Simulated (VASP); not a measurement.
A calculation with VASP 6.6.1 of FeB2 (native input, structure from a POSCAR):

The input INCAR:

```
SYSTEM = FeB2
PREC     = Accurate       ! precision mode
ENCUT    = 500            ! plane-wave cutoff, eV
EDIFF    = 1E-6           ! SCF threshold, eV
ISMEAR   = 0              ! smearing method
SIGMA    = 0.1            ! smearing width, eV
LREAL    = .False.        ! projectors in reciprocal space
LASPH    = .True.         ! aspherical terms in the spheres
NELM     = 120            ! most SCF steps
ALGO     = Normal         ! electronic algorithm
ISIF     = 2              ! what is computed and relaxed
LWAVE    = .False.        ! write WAVECAR
LCHARG   = .True.         ! write CHGCAR
ISPIN    = 2              ! spin polarisation
MAGMOM   = 3 0 0          ! initial moments
LORBIT   = 11             ! projections on sites
LMAXMIX  = 4              ! l up to which the mixer works
GGA      = PS             ! functional
LELF     = .True.         ! ELF
LVHAR    = .True.
```

The input KPOINTS:

```
Automatic mesh
0
Gamma
  10 10 9
  0 0 0
```

POSCAR

```
FeB2
1.0
    3.0450000000      0.0000000000      0.0000000000
   -1.5225000000      2.6370473545      0.0000000000
    0.0000000000      0.0000000000      3.0350000000
Fe B
1 2
Cartesian
    0.0000000000      0.0000000000      0.0000000000
    1.5225000002      0.8790157847      1.5175000000
   -0.0000000002      1.7580315698      1.5175000000
```

Potentials or basis: VASP PAW PBE potentials, release 64 (Fe, B).

Run with:

```console
$ cat potpaw_PBE.64/Fe/POTCAR potpaw_PBE.64/B/POTCAR > POTCAR
$ mpirun -np 1 vasp_std > vasp.out
```

Write the same calculation in another form: ASE script, structure by space group and Wyckoff sites.

As run:

File run.py:

```python
from ase.calculators.vasp import Vasp
from ase.dft.bandgap import bandgap
from ase.spacegroup import crystal

atoms = crystal(
    ['Fe', 'B'],
    basis=[[0.0, 0.0, 0.0], [0.6666666667, 0.3333333333, 0.5]],
    spacegroup=191,
    setting=1,
    cellpar=[3.045, 3.045, 3.035, 90.0, 90.0, 120.0],
    primitive_cell=True,
)
atoms.set_initial_magnetic_moments([3.0, 0.0, 0.0])
calc = Vasp(
    directory='calc',
    xc='pbesol',
    pp='PBE',
    setups='minimal',
    prec='Accurate',
    encut=500,
    ediff=1e-07,
    ismear=0,
    sigma=0.1,
    lreal=False,
    lasph=True,
    nelm=100,
    algo='Normal',
    isif=2,
    lwave=False,
    lcharg=True,
    ispin=2,
    lorbit=11,
    lmaxmix=4,
    lelf=True,
    lvhar=True,
    kpts=[10, 10, 9],
    gamma=True,
)
atoms.calc = calc

print('energy (eV):', atoms.get_potential_energy())
print('free energy (eV):', atoms.get_potential_energy(force_consistent=True))
print('forces (eV/A):')
print(atoms.get_forces())
print('stress (eV/A^3, Voigt):', atoms.get_stress())
print('Fermi level (eV):', calc.get_fermi_level())
print('moment (muB):', atoms.get_magnetic_moment())
print('site moments (muB):', atoms.get_magnetic_moments())
gap, top, bottom = bandgap(calc)
print('band gap (eV):', gap, 'from (spin, k, band)', top, 'to', bottom)
```

Potentials or basis: VASP PAW PBE potentials, release 64 (Fe, B).

Run with:

```sh
$ python run.py
```

Both were run:

|  | native input, structure from a POSCAR | ASE script, structure by space group and Wyckoff sites |
| --- | --- | --- |
| Pressure | -18.6 GPa | -18.6 GPa |
| Band gap on the k mesh | none (metal or under the smearing width) | none (metal or under the smearing width) |
| Net moment | 2.14 μB per cell | 2.14 μB per cell |
| Site moments | Fe +2.01; B +0.06 μB | Fe +2.01; B +0.06 μB |
| Valence electrons inside the program's atomic spheres | Fe 7.23; B 1.91 | Fe 7.23; B 1.91 |

Keys that steer only the numerical path or the files written may differ.

Caveat: so large a pressure means that the cell lies far from this level's equilibrium, or that cutoff or potentials fall short; the potentials were made for another functional, which shifts forces and pressure; a cell with one magnetic atom can't hold antiferromagnetic order, which such compounds often take.

Cost: of two timed runs behind this (PBEsol single point; inputs of 3 atoms), the shorter took 35 s of wall time and the longer 49 s, on one MPI rank of Intel Xeon Platinum 8488C (Sapphire Rapids). The hosts were shared with other jobs.
